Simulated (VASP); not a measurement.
# Zn₆S₆Cl: adsorption on a surface

Zn₆S₆Cl, slab, 13 atoms in the cell. RPBE; PAW potentials Zn, S, Cl (PBE set).

Crystal: ZnS, F-43m; Vacuum (Å): 16; k-point spacing in the plane (1/Å): 0.3; Face: (1 1 0); Atomic planes: 6; Dipole correction: yes; Starting cell: bulk cell relaxed first with the same functional; Adsorbate: Cl; Site: bridge; Surface cell: 1, 1; Vacuum around the gas molecule (Å): 13.

## Input

INCAR.step1:
```
PREC     = Accurate       # precision mode
ENCUT    = 500            # plane-wave cutoff, eV
EDIFF    = 1E-6           # SCF threshold, eV
ISMEAR   = 0              # smearing method
SIGMA    = 0.01           # smearing width, eV
LREAL    = False          # projectors in reciprocal space
LASPH    = True           # aspherical terms in the spheres
ALGO     = Normal         # electronic algorithm
NELM     = 120            # most SCF steps
LWAVE    = False          # write WAVECAR
LCHARG   = False          # write CHGCAR
GGA      = RP             # functional
IBRION   = 2              # ionic algorithm
NSW      = 40             # ionic steps
EDIFFG   = -0.01          # ionic threshold
ISYM     = 0             
```

INCAR.step2, as INCAR.step1 but for:
```
- SIGMA = 0.01
- LREAL = False
- IBRION = 2
- NSW = 40
- EDIFFG = -0.01
- ISYM = 0
+ SIGMA = 0.02
+ LREAL = Auto
+ KPAR = 4
+ LVHAR = True
+ LVACPOTAV = True
+ LDIPOL = True
+ IDIPOL = 3
+ DIPOL = 0.5 0.5 0.5
+ AMIN = 0.01
```

INCAR.step3, as INCAR.step2 but for:
```
+ ISPIN = 2
+ MAGMOM = 0 0 0 0 0 0 0 0 0 0 0 0 1
```

KPOINTS.step1:
```
Automatic mesh
0
Gamma
  1 1 1
  0 0 0
```

KPOINTS.step2:
```
Automatic mesh
0
Gamma
  6 4 1
  0 0 0
```

POSCAR.step1:
```
Cl
1.0
   15.0000000000      0.0000000000      0.0000000000
    0.0000000000     15.3000000000      0.0000000000
    0.0000000000      0.0000000000     15.6000000000
Cl
2
Direct
    0.5000000000      0.5000000000      0.4358974359
    0.5000000000      0.5000000000      0.5641025641
```

POSCAR.step2:
```
ZnS
1.0
    3.8956325048      0.0000000000      0.0000000000
    0.0000000000      5.5092563224      0.0000000000
    0.0000000000      0.0000000000     25.7390812610
Zn S
6 6
Direct
    0.7500000000      0.0000000000      0.3108114046
    0.2500000000      0.5000000000      0.3864868428
    0.7500000000      0.0000000000      0.4621622810
    0.2500000000      0.5000000000      0.5378377190
    0.7500000001      0.0000000000      0.6135131572
    0.2500000001      0.5000000000      0.6891885954
    0.2500000000      0.2500000000      0.3108114046
    0.7500000000      0.7500000000      0.3864868428
    0.2500000000      0.2500000000      0.4621622810
    0.7500000000      0.7500000000      0.5378377190
    0.2500000001      0.2500000000      0.6135131572
    0.7500000001      0.7500000000      0.6891885954
```

POSCAR.step3:
```
Zn6S6Cl
1.0
    3.8956325048      0.0000000000      0.0000000000
    0.0000000000      5.5092563224      0.0000000000
    0.0000000000      0.0000000000     27.5214812319
Zn S Cl
6 6 1
Direct
    0.7500000000      0.0000000000      0.2906820288
    0.2500000000      0.5000000000      0.3614564263
    0.7500000000      0.0000000000      0.4322308238
    0.2500000000      0.5000000000      0.5030052212
    0.7500000001      0.0000000000      0.5737796187
    0.2500000001      0.5000000000      0.6445540162
    0.2500000000      0.2500000000      0.2906820288
    0.7500000000      0.7500000000      0.3614564263
    0.2500000000      0.2500000000      0.4322308238
    0.7500000000      0.7500000000      0.5030052212
    0.2500000001      0.2500000000      0.5737796187
    0.7500000001      0.7500000000      0.6445540162
    0.5000000001      0.6250000000      0.7093179712
```

Commands (each step's output is kept before the next begins):
```
cat potpaw_PBE.64/Cl/POTCAR > POTCAR
cp INCAR.step1 INCAR
cp KPOINTS.step1 KPOINTS
cp POSCAR.step1 POSCAR
mpirun -np 4 vasp_gam > vasp.out
cat potpaw_PBE.64/Zn/POTCAR potpaw_PBE.64/S/POTCAR > POTCAR
rm WAVECAR CHG
cp INCAR.step2 INCAR
cp KPOINTS.step2 KPOINTS
cp POSCAR.step2 POSCAR
mpirun -np 4 vasp_std > vasp.out
cat potpaw_PBE.64/Zn/POTCAR potpaw_PBE.64/S/POTCAR potpaw_PBE.64/Cl/POTCAR > POTCAR
rm WAVECAR CHG
cp INCAR.step3 INCAR
cp POSCAR.step3 POSCAR
mpirun -np 4 vasp_std > vasp.out
```

## Result

- Adsorption energy (eV per adsorbate): 1.25
- Height over the top plane (Å): 1.78
- Shortest bond to the surface (Å): 2.14
- Moved sideways (Å): 0.00

Limits: Cl on the (110) face, one per 1×1 surface cell, energies counted from the clean slab and half a Cl₂ molecule; the atoms keep their starting positions, so the number serves for convergence, not as the relaxed result.

VASP 6.6.1 took 837 s on 4 cores (Intel Xeon 6975P-C (Granite Rapids)), a shared host.
